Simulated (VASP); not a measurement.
# GaAs (F-43m) in VASP: notebook

Aim: see how the results for GaAs move with the level of theory and the settings. Levels: BLYP+D3(BJ), PBE+D4, PBEsol+D4, RPBE+D4. Tasks: single point, relaxation of cell and atoms.

Program: VASP 6.6.1. These are calculated values, not measurements. Logs are shortened: lines on timing, memory, paths and dates and some standing lists are left out, and cuts for length are marked.

**Experimental background.**

From “Evidence of valence band perturbations in GaAsN/GaAs(001): A combined variable-angle spectroscopic ellipsometry and modulated photoreflectance investigation”, 2008, arxiv:0805.2212, for a bulk crystal of GaAs at 300 K: band gap 1.418 ± 0.005 eV (direct); band gap 1.412 ± 0.01 eV (direct).

The runs below are set against these values where they give the same quantity.

### Step 1. The cell of the first run

Symmetry: F-43m, No. 216, cubic system. The conventional cell has a = 5.681 Å, b = 5.681 Å, c = 5.681 Å, α = 90.00°, β = 90.00°, γ = 90.00°. Within 3.2 Å of As (site symmetry -43m) lie 4 Ga at 2.46 Å. Within 3.2 Å of Ga (site symmetry -43m) lie 4 As at 2.46 Å.

### Step 2. Single point, BLYP+D3(BJ)

The input, INCAR:

```
SYSTEM = GaAs
  AGGAC = 1.0
  AGGAX = 1.0
  ALDAC = 0.0
  ALDAX = 1.0
  ALGO = Normal
  EDIFF = 1E-6
  ENCUT = 520
  GGA = B5
  ISIF = 2
  ISMEAR = -1
  IVDW = 12
  LASPH = .True.
  LCHARG = .False.
  LREAL = .False.
  LWAVE = .False.
  NBANDS = 16
  NELM = 60
  PREC = Accurate
  SIGMA = 0.05
  VDW_A1 = 0.4298
  VDW_A2 = 4.2359
  VDW_S6 = 1.0
  VDW_S8 = 2.6996
```

The input, KPOINTS:

```
k-points
0
Gamma
  8 8 8
  0 0 0
```

The input, POSCAR:

```
GaAs
1.0
    0.0000000000      2.8405738024      2.8405738024
    2.8405738024      0.0000000000      2.8405738024
    2.8405738024      2.8405738024      0.0000000000
As Ga
1 1
Direct
    0.7500000000      0.7500000000      0.7500000000
    0.0000000000      0.0000000000      0.0000000000
```

Potentials or basis: VASP PAW PBE potentials, release 64 (As, Ga_d).

The run is started by

```console
$ cat potpaw_PBE.64/As/POTCAR potpaw_PBE.64/Ga_d/POTCAR > POTCAR
$ mpirun -np 1 vasp_std > vasp.out
```

OUTCAR:

```text
SYSTEM = GaAs
   EDIFF = 1E-6
   ENCUT = 520
   GGA = B5
   ISIF = 2
   ISMEAR = -1
   IVDW = 12
   LASPH = .True.
   LREAL = .False.
   NELM = 60
   PREC = Accurate
 IVDW          = 12

 ion  position               nearest neighbor table
   1  0.750  0.750  0.750-   2 2.46   2 2.46   2 2.46   2 2.46
   2  0.000  0.000  0.000-   1 2.46   1 2.46   1 2.46   1 2.46

  LATTYP: Found a face centered cubic cell.
 ALAT       =     5.6811476048

  Lattice vectors:

 A1 = (   0.0000000000,   2.8405738024,   2.8405738024)
 A2 = (   2.8405738024,   0.0000000000,   2.8405738024)
 A3 = (   2.8405738024,   2.8405738024,   0.0000000000)

Analysis of symmetry for initial positions (statically):
=====================================================================
 Subroutine PRICEL returns:
 Original cell was already a primitive cell.

 Routine SETGRP: Setting up the symmetry group for a
 face centered cubic supercell.

 Subroutine GETGRP returns: Found 24 space group operations
 (whereof 24 operations were pure point group operations)
 out of a pool of 48 trial point group operations.

The static configuration has the point symmetry T_d .

Analysis of symmetry for dynamics (positions and initial velocities):
=====================================================================
 Subroutine PRICEL returns:
 Original cell was already a primitive cell.

 Routine SETGRP: Setting up the symmetry group for a
 face centered cubic supercell.

 Subroutine GETGRP returns: Found 24 space group operations
 (whereof 24 operations were pure point group operations)
 out of a pool of 48 trial point group operations.

The dynamic configuration has the point symmetry T_d .

 Subroutine INISYM returns: Found 24 space group operations
 (whereof 24 operations are pure point group operations),
 and found     1 'primitive' translations

----------------------------------------------------------------------------------------

                                     Primitive cell

  volume of cell :      45.8404

  direct lattice vectors                    reciprocal lattice vectors
     0.000000000  2.840573802  2.840573802    -0.176020774  0.176020774  0.176020774
     2.840573802  0.000000000  2.840573802     0.176020774 -0.176020774  0.176020774
     2.840573802  2.840573802  0.000000000     0.176020774  0.176020774 -0.176020774

  length of vectors
     4.017177996  4.017177996  4.017177996     0.304876924  0.304876924  0.304876924

  position of ions in fractional coordinates (direct lattice)
[... 79 lines left out ...]
   EDIFF  = 0.1E-05   stopping-criterion for ELM
   LREAL  =      F    real-space projection
   EDIFFG = 0.1E-04   stopping-criterion for IOM
   NSW    =      0    number of steps for IOM
   IBRION =     -1    ionic relax: 0-MD 1-quasi-New 2-CG
   NFREE  =      0    steps in history (QN), initial steepest desc. (CG)
   ISIF   =      2    stress and relaxation
   ISYM   =      2    0-nonsym 1-usesym 2-fastsym
   POTIM  = 0.5000    time-step for ionic-motion
   TEBEG  =    0.0;   TEEND  =   0.0 temperature during run
   PSTRESS=    0.0 pullay stress
   NELECT =      18.0000    total number of electrons
   NUPDOWN=      -1.0000    fix difference up-down
   EMIN   =  10.00;   EMAX   =-10.00  energy-range for DOS
   EFERMI =   0.00;   METHOD = LEGACY
   ISMEAR =    -1;   SIGMA  =   0.05  broadening in eV -4-tet -1-fermi 0-gaus
   EFERMI_NEDOS =   21; number of points for ismear=-14 and -15
   IALGO  =     38    algorithm
   IMIX   =      4    mixing-type and parameters
     AMIX     =   0.40;   BMIX     =  1.00
     AMIX_MAG =   1.60;   BMIX_MAG =  1.00
  volume/ion in A,a.u.               =      22.92       154.67
  Fermi-wavevector in a.u.,A,eV,Ry     =   1.198808  2.265418 19.553481  1.437140
  Thomas-Fermi vector in A             =   2.334687
   LORBIT       =      0    0 simple, 1 ext, 2 COOP (PROOUT), +10 PAW based schemes
   GGA     = B5    functional components
   LHFCALC =     F    Hartree Fock is set to
   AEXX    =    0.0000 exact exchange contribution
   IVDW    =    12    specifies the selected vdW correction
   LEPSILON=     F    determine dielectric tensor
   LRPA    =     F    only Hartree local field effects (RPA)
 non-spin polarized calculation
  energy-cutoff  :      520.00
  volume of cell :       45.84
 maximum number of plane-waves:      1254
 NGX is ok and might be reduce to    30
   NGX = 15   NGY = 15   NGZ = 15

 number of electron      17.9999987 magnetization

 Free energy of the ion-electron system (eV)
  ---------------------------------------------------
  ext. energy  EPLUGINS =         0.00000000
  ---------------------------------------------------
  free energy    TOTEN  =        -6.93298682 eV

  energy without entropy =       -6.93283266  energy(sigma->0) =       -6.93290974

 E-fermi :   4.3899     XC(G=0):  -8.9526

 val. band max:        4.2165568372   @ k =   0.0000   0.0000   0.0000
 cond. band min:       4.5010904442   @ k =   0.0000   0.0000   0.0000
 fundamental gap:      0.2845336070
 Fermi energy:         4.3898750642

 k-point     1 :       0.0000    0.0000    0.0000
  band No.  band energies     occupation
      1     -10.6438      2.00000
      2     -10.6438      2.00000
      3     -10.6438      2.00000
      4     -10.5679      2.00000
      5     -10.5679      2.00000
      6      -8.4167      2.00000
[... 433 lines left out ...]
      3     -10.6132      2.00000
      4     -10.5719      2.00000
      5     -10.5646      2.00000
      6      -6.3926      2.00000
[... 8 lines left out ...]
     15      15.9939      0.00000
     16      16.3930      0.00000

 [... further k-points ...]

------------------------ aborting loop because EDIFF is reached ----------------------------------------

 Edisp (eV)   -1.46790

 E8    (eV) :    -1.0900

  FORCE on cell =-STRESS in cart. coord.  units (eV):
  Direction    XX          YY          ZZ          XY          YZ          ZX
  --------------------------------------------------------------------------------------
  -------------------------------------------------------------------------------------
  Total       0.09177     0.09177     0.09177    -0.00000     0.00000    -0.00000
  in kB       3.20752     3.20752     3.20752    -0.00000     0.00000    -0.00000
  external pressure =        3.21 kB  Pullay stress =        0.00 kB

 VOLUME and BASIS-vectors are now :
 -----------------------------------------------------------------------------
  energy-cutoff  :      520.00
  volume of cell :       45.84
      direct lattice vectors                 reciprocal lattice vectors
     0.000000000  2.840573802  2.840573802    -0.176020774  0.176020774  0.176020774
     2.840573802  0.000000000  2.840573802     0.176020774 -0.176020774  0.176020774
     2.840573802  2.840573802  0.000000000     0.176020774  0.176020774 -0.176020774

 POSITION                                       TOTAL-FORCE (eV/Angst)
 -----------------------------------------------------------------------------------
      4.26086      4.26086      4.26086         0.000000     -0.000000     -0.000000
      0.00000      0.00000      0.00000        -0.000000      0.000000      0.000000
 -----------------------------------------------------------------------------------
    total drift:                               -0.000001     -0.000001     -0.000001

  FREE ENERGIE OF THE ION-ELECTRON SYSTEM (eV)
  ---------------------------------------------------
  free  energy   TOTEN  =        -8.4008818635 eV

  energy  without entropy=       -8.4007277129  energy(sigma->0) =       -8.40080479
```

Wall time 50 s (1 thread of Intel Xeon 8259CL, shared host); peak memory 0.19 GiB.

Results:

| Item | Value |
| --- | --- |
| Free energy | -8.4009 eV |
| Pressure | 0.3 GPa |
| Band gap on the k mesh | 0.28 eV, direct |
| Dispersion energy per atom | -0.734 eV |

Levels at points of the mesh, in eV from the valence-band top:
```csv
k point,band 6,band 7,band 8,band 9,band 10,band 11,band 12,band 13
"(0.00, 0.00, 0.00)",-12.63,0.00,0.00,0.00,0.28,3.75,3.75,3.75
"(0.50, 0.00, 0.00)",-10.94,-6.54,-1.11,-1.11,0.95,4.70,4.70,7.96
"(0.50, 0.50, 0.00)",-10.22,-6.77,-2.60,-2.60,1.65,1.74,9.98,9.98
```

Caveat: the PAW data sets were made with another functional, which shifts forces and pressure a little.

### Step 3. Relaxation of cell and atoms, PBE+D4

This run uses another cell than the first one, of 22.59 Å³/atom, 0.986 times its volume.

The input, INCAR:

```
SYSTEM = GaAs
ALGO = Normal
EDIFF = 1E-6
EDIFFG = -0.01
ENCUT = 600
GGA = PE
IBRION = 2
ISIF = 3
ISMEAR = -1
IVDW = 13
LASPH = .TRUE.
LCHARG = .FALSE.
LREAL = .FALSE.
LWAVE = .FALSE.
NELM = 100
NSW = 80
PREC = Accurate
SIGMA = 0.05
```

The input, KPOINTS:

```
k-points
0
G
  8 8 8
  0 0 0
```

The input, POSCAR:

```
GaAs
1.0
    0.0000000000      2.8268500000      2.8268500000
    2.8268500000      0.0000000000      2.8268500000
    2.8268500000      2.8268500000      0.0000000000
As Ga
1 1
Direct
    0.7500000000      0.7500000000      0.7500000000
    0.0000000000      0.0000000000      0.0000000000
```

Potentials or basis: VASP PAW PBE potentials, release 64 (As, Ga_d).

The run is started by

```console
$ cat potpaw_PBE.64/As/POTCAR potpaw_PBE.64/Ga_d/POTCAR > POTCAR
$ mpirun -np 1 vasp_std > vasp.out
```

Wall time 55 s (1 thread of Intel Xeon 8259CL, shared host); peak memory 0.2 GiB.

Results (log left out):

```
Free energy                            : -9.0867 eV
Relaxed volume                         : 22.73 Å³/atom
Relaxed cell                           : a = 4.006 Å, b = 4.006 Å, c = 4.006 Å, α = 60.00°, β = 60.00°, γ = 60.00°
Space group after relaxing (to 0.05 Å) : F-43m (No. 216)
Energy gained by relaxing              : 0.2 meV/atom
Ionic steps                            : 3
Pressure after relaxing                : 0.0 GPa
Band gap on the k mesh                 : 0.47 eV, direct
Dispersion energy per atom             : -0.417 eV
```

Step by step:
```
step  energy change (eV)  largest force (eV/Å)  pressure (GPa)  volume (Å³)
   1              0.0000                0.0000            0.42        45.18
   2             -0.0003                0.0000           -0.24        45.57
   3             -0.0004                0.0000            0.02        45.46
```

Final structure:
```
CELL_PARAMETERS angstrom
0.00000 2.83261 2.83261
2.83261 0.00000 2.83261
2.83261 2.83261 0.00000
ATOMIC_POSITIONS crystal
As 0.75000 0.75000 0.75000
Ga 0.00000 0.00000 0.00000
```

Levels at points of the mesh, in eV from the valence-band top:
```tsv
k point	band 5	band 6	band 7	band 8	band 9	band 10	band 11	band 12	band 13
(0.00, 0.00, 0.00)	-14.72	-12.68	0.00	0.00	0.00	0.47	3.73	3.73	3.73
(0.50, 0.00, 0.00)	-14.72	-10.94	-6.61	-1.13	-1.13	0.98	4.63	4.63	7.75
(0.50, 0.50, 0.00)	-14.71	-10.20	-6.79	-2.66	-2.66	1.47	1.66	10.12	10.12
```

Zero-point motion and thermal expansion aren't in these numbers.

### Step 4. Relaxation of cell and atoms, BLYP+D3(BJ)

This run uses another cell than the first one, of 22.59 Å³/atom, 0.986 times its volume.

The input, INCAR:

```
SYSTEM = GaAs
PREC = Accurate
ENCUT = 600
EDIFF = 1E-7
ISMEAR = -1
SIGMA = 0.05
LREAL = .FALSE.
LASPH = .TRUE.
NELM = 100
ALGO = Normal
ISIF = 3
LWAVE = .FALSE.
LCHARG = .FALSE.
GGA = B5
ALDAX = 1.0
AGGAX = 1.0
AGGAC = 1.0
ALDAC = 0.0
IVDW = 12
VDW_S6 = 1.0
VDW_S8 = 2.6996
VDW_A1 = 0.4298
VDW_A2 = 4.2359
IBRION = 2
NSW = 80
EDIFFG = -0.02
```

The input, KPOINTS:

```
Automatic mesh
0
G
  8 8 8
  0 0 0
```

POSCAR is that of step 3.

The run is started by

```console
$ cat potpaw_PBE.64/As/POTCAR potpaw_PBE.64/Ga_d/POTCAR > POTCAR
$ mpirun -np 1 vasp_std > vasp.out
```

Wall time 2 min (1 thread of Intel Xeon 8259CL, shared host); peak memory 0.21 GiB.

It converged, with:

```yaml
Free_energy: -8.4014 eV
Relaxed_volume: 23.02 Å³/atom
Relaxed_cell: a = 4.023 Å, b = 4.023 Å, c = 4.023 Å, α = 60.00°, β = 60.00°, γ = 60.00°
Space_group_after_relaxing_to_0.05_Å: F-43m (No. 216)
Energy_gained_by_relaxing: 1.7 meV/atom
Ionic_steps: 3
Pressure_after_relaxing: 0.0 GPa
Band_gap_on_the_k_mesh: 0.25 eV, direct
Dispersion_energy_per_atom: -0.730 eV
```

The path:
```tsv
step	energy change (eV)	largest force (eV/Å)	pressure (GPa)	volume (Å³)
1	0.0000	0.0000	1.29	45.18
2	-0.0030	0.0000	-0.47	46.38
3	-0.0035	0.0000	-0.03	46.05
```

Final structure:
```xyz
2
Lattice="0.0000 2.8449 2.8449 2.8449 0.0000 2.8449 2.8449 2.8449 0.0000" Properties=species:S:1:pos:R:3 pbc="T T T"
As    4.2673    4.2673    4.2673
Ga    0.0000    0.0000    0.0000
```

Levels at points of the mesh, in eV from the valence-band top:
| k point | band 6 | band 7 | band 8 | band 9 | band 10 | band 11 | band 12 | band 13 |
| --- | --- | --- | --- | --- | --- | --- | --- | --- |
| (0.00, 0.00, 0.00) | -12.60 | 0.00 | 0.00 | 0.00 | 0.25 | 3.75 | 3.75 | 3.75 |
| (0.50, 0.00, 0.00) | -10.92 | -6.52 | -1.11 | -1.11 | 0.93 | 4.70 | 4.70 | 7.96 |
| (0.50, 0.50, 0.00) | -10.21 | -6.75 | -2.58 | -2.58 | 1.66 | 1.74 | 9.94 | 9.94 |

Caveat: the PAW data sets were made with another functional, which shifts forces and pressure a little. Zero-point motion and thermal expansion aren't in these numbers.

### Step 5. Single point, PBEsol+D4

This run uses another cell than the first one, of 22.15 Å³/atom, 0.966 times its volume.

The input, INCAR:

```
SYSTEM = GaAs
PREC = Accurate
ENCUT = 500
EDIFF = 1E-6
ISMEAR = -1
SIGMA = 0.05
LREAL = .FALSE.
LASPH = .TRUE.
NELM = 120
ALGO = Normal
ISIF = 2
LWAVE = .FALSE.
LCHARG = .FALSE.
GGA = PS
IVDW = 13
NBANDS = 16
GGA_COMPAT = .FALSE.
```

KPOINTS is that of step 4.

The input, POSCAR:

```
GaAs
1.0
    0.0000000000      2.8082073778      2.8082073778
    2.8082073778      0.0000000000      2.8082073778
    2.8082073778      2.8082073778      0.0000000000
As Ga
1 1
Direct
    0.7500000000      0.7500000000      0.7500000000
    0.0000000000      0.0000000000      0.0000000000
```

The run is started by

```console
$ cat potpaw_PBE.64/As/POTCAR potpaw_PBE.64/Ga_d/POTCAR > POTCAR
$ mpirun -np 1 vasp_std > vasp.out
```

Run time: 17 s. Hardware: 1 thread of AMD EPYC 7R13 (Zen 3), shared host; peak memory 0.15 GiB.

It converged, with:

```
Free energy                : -9.5707 eV
Pressure                   : 0.2 GPa
Band gap on the k mesh     : 0.60 eV, direct
Dispersion energy per atom : -0.245 eV
```

Levels at points of the mesh, in eV from the valence-band top:
| k point | band 6 | band 7 | band 8 | band 9 | band 10 | band 11 | band 12 | band 13 |
| --- | --- | --- | --- | --- | --- | --- | --- | --- |
| (0.00, 0.00, 0.00) | -12.90 | 0.00 | 0.00 | 0.00 | 0.60 | 3.69 | 3.69 | 3.69 |
| (0.50, 0.00, 0.00) | -11.06 | -6.79 | -1.18 | -1.18 | 0.98 | 4.59 | 4.59 | 7.60 |
| (0.50, 0.50, 0.00) | -10.29 | -6.95 | -2.77 | -2.77 | 1.31 | 1.56 | 10.29 | 10.29 |

Caveat: the PAW data sets were made with another functional, which shifts forces and pressure a little.

### Step 6. Single point, RPBE+D4

This run uses another cell than the first one, of 22.24 Å³/atom, 0.970 times its volume.

The input, INCAR:

```
PREC = Accurate ; ENCUT = 500
EDIFF = 1E-6 ; ISMEAR = -1
SIGMA = 0.05 ; LREAL = F
LASPH = T ; NELM = 120
ALGO = Normal ; ISIF = 2
LWAVE = F ; LCHARG = F
GGA = RP ; IVDW = 13
NBANDS = 16 ; GGA_COMPAT = F
```

The input, KPOINTS:

```
regular mesh
0
Gamma
  8 8 8
```

The input, POSCAR:

```
GaAs
1.0
    0.0000000000      2.8123619109      2.8123619109
    2.8123619109      0.0000000000      2.8123619109
    2.8123619109      2.8123619109      0.0000000000
As Ga
1 1
Direct
    0.7500000000      0.7500000000      0.7500000000
    0.0000000000      0.0000000000      0.0000000000
```

Potentials or basis: VASP PAW PBE potentials, release 64 (As, Ga_d).

The run is started by

```console
$ cat potpaw_PBE.64/As/POTCAR potpaw_PBE.64/Ga_d/POTCAR > POTCAR
$ mpirun -np 1 vasp_std > vasp.out
```

Run time: 18 s. Hardware: 1 thread of AMD EPYC 7R13 (Zen 3), shared host; peak memory 0.15 GiB.

The run converged. Its results:

* Free energy: -9.0907 eV
* Pressure: 0.2 GPa
* Band gap on the k mesh: 0.76 eV, direct
* Dispersion energy per atom: -0.790 eV

Levels at points of the mesh, in eV from the valence-band top:
```csv
k point,band 6,band 7,band 8,band 9,band 10,band 11,band 12,band 13
"(0.00, 0.00, 0.00)",-12.80,0.00,0.00,0.00,0.76,3.76,3.76,3.76
"(0.50, 0.00, 0.00)",-10.99,-6.68,-1.16,-1.16,1.14,4.67,4.67,7.93
"(0.50, 0.50, 0.00)",-10.23,-6.85,-2.72,-2.72,1.53,1.72,10.34,10.34
```

Caveat: the PAW data sets were made with another functional, which shifts forces and pressure a little.

### Step 7. The runs side by side

| task | level | cell | cutoff (eV) | gap on the mesh (eV) | pressure (GPa) | relaxed volume (Å³/atom) |
| --- | --- | --- | --- | --- | --- | --- |
| single point | BLYP+D3(BJ) | a = 4.017 Å, angles 60.0°, 2 atoms | 520 | 0.28 | 0.3 | - |
| relaxation of cell and atoms | PBE+D4 | relaxed from a = 3.998 Å, angles 60.0°, 2 atoms | 600 | 0.47 | 0.0 | 22.73 |
| relaxation of cell and atoms | BLYP+D3(BJ) | relaxed from a = 3.998 Å, angles 60.0°, 2 atoms | 600 | 0.25 | 0.0 | 23.02 |
| single point | PBEsol+D4 | a = 3.971 Å, angles 60.0°, 2 atoms | 500 | 0.60 | 0.2 | - |
| single point | RPBE+D4 | a = 3.977 Å, angles 60.0°, 2 atoms | 500 | 0.76 | 0.2 | - |

Alike in all rows: potentials or basis VASP PAW PBE potentials, release 64 (As, Ga_d); no spin polarisation; k mesh 8 × 8 × 8; smearing fermi-dirac 0.05 eV.

Caveats: the PAW data sets were made with another functional, which shifts forces and pressure a little (some runs).

Total energies depend on the potentials used, so only differences within one code and one set of settings carry meaning.

### Step 8. Against experiment

Step 2. Against the measured gap of GaAs, 1.418 eV (direct; 300 K; “Evidence of valence band perturbations in GaAsN/GaAs(001): A combined variable-angle spectroscopic ellipsometry and modulated photoreflectance investigation”, 2008, arxiv:0805.2212), the calculated 0.28 eV is off by -1.13 eV. So large a miss can be the level of theory's own, or it may mean another phase, state or a wrong row. 3 values of this kind are on record (1.412 to 1.51 eV); this one was drawn at random among those near their median, those with a stated uncertainty first. Spin-orbit coupling on As, Ga is left out. The value is that of BLYP+D3(BJ), without temperature or zero-point motion. Semilocal functionals fall short of measured gaps as a rule.

Step 5. Against the measured gap of GaAs, 1.418 eV (direct; 300 K; “Evidence of valence band perturbations in GaAsN/GaAs(001): A combined variable-angle spectroscopic ellipsometry and modulated photoreflectance investigation”, 2008, arxiv:0805.2212), the calculated 0.60 eV is off by -0.81 eV. 3 values of this kind are on record (1.412 to 1.51 eV); this one was drawn at random among those near their median, those with a stated uncertainty first. Spin-orbit coupling on As, Ga is left out. The value is that of PBEsol+D4 on a finite k mesh, which can miss the band edges, without temperature or zero-point motion. Semilocal functionals fall short of measured gaps as a rule.

Step 6. Against the measured gap of GaAs, 1.412 eV (direct; 300 K; “Evidence of valence band perturbations in GaAsN/GaAs(001): A combined variable-angle spectroscopic ellipsometry and modulated photoreflectance investigation”, 2008, arxiv:0805.2212), the calculated 0.76 eV is off by -0.65 eV. 3 values of this kind are on record (1.412 to 1.51 eV); this one was drawn at random among those near their median, those with a stated uncertainty first. Spin-orbit coupling on As, Ga is left out. The value is that of RPBE+D4 on a finite k mesh, which can miss the band edges, without temperature or zero-point motion. Semilocal functionals fall short of measured gaps as a rule.
